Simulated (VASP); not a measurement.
# LaSb: single point with PBEsol

Crystal: LaSb.

```
CELL_PARAMETERS angstrom
0.00000 3.17876 3.17876
3.17876 0.00000 3.17876
3.17876 3.17876 0.00000
ATOMIC_POSITIONS crystal
La 0.00000 0.00000 0.00000
Sb 0.50000 0.50000 0.50000
```

This cell differs from its parent crystal: volume scaled by 0.94.

```
Program                : VASP 6.6.1
Task                   : single point
Functional             : PBEsol
Potentials or basis    : VASP PAW PBE potentials, release 64 (La, Sb)
Cutoff                 : 520 eV
k mesh                 : 10 × 10 × 10
Occupations            : fermi-dirac, width 0.05 eV
Spin                   : no spin polarisation
Dipole correction      : no
Further INCAR settings : ALGO = Normal; EDIFF = 1e-06; NBANDS = 15
```

```yaml
Pressure: 2.8 GPa
Band_gap_on_the_k_mesh: zero (band 8 reaches 7.44 eV, above the bottom of band 9 at 6.92 eV)
```

Levels at points of the mesh, in eV from the Fermi level:
```tsv
k point	band 5	band 6	band 7	band 8	band 9	band 10	band 11	band 12
(0.00, 0.00, 0.00)	-9.10	0.28	0.28	0.28	1.25	1.25	1.25	2.06
(0.50, 0.00, 0.00)	-7.55	-3.40	-1.75	-1.75	2.02	2.35	2.35	2.59
(0.50, 0.50, 0.00)	-8.50	-1.46	-0.42	-0.20	-0.20	2.43	2.47	2.52
```

Run time: 65 s on 1 thread of Intel(R) Xeon(R) 6975P-C (Granite Rapids), on a shared host, peak memory 0.24 GiB.

Caveat: the PAW data sets were made with another functional, which shifts forces and pressure a little; spin-orbit coupling is left out, which moves the levels of the heavy elements.
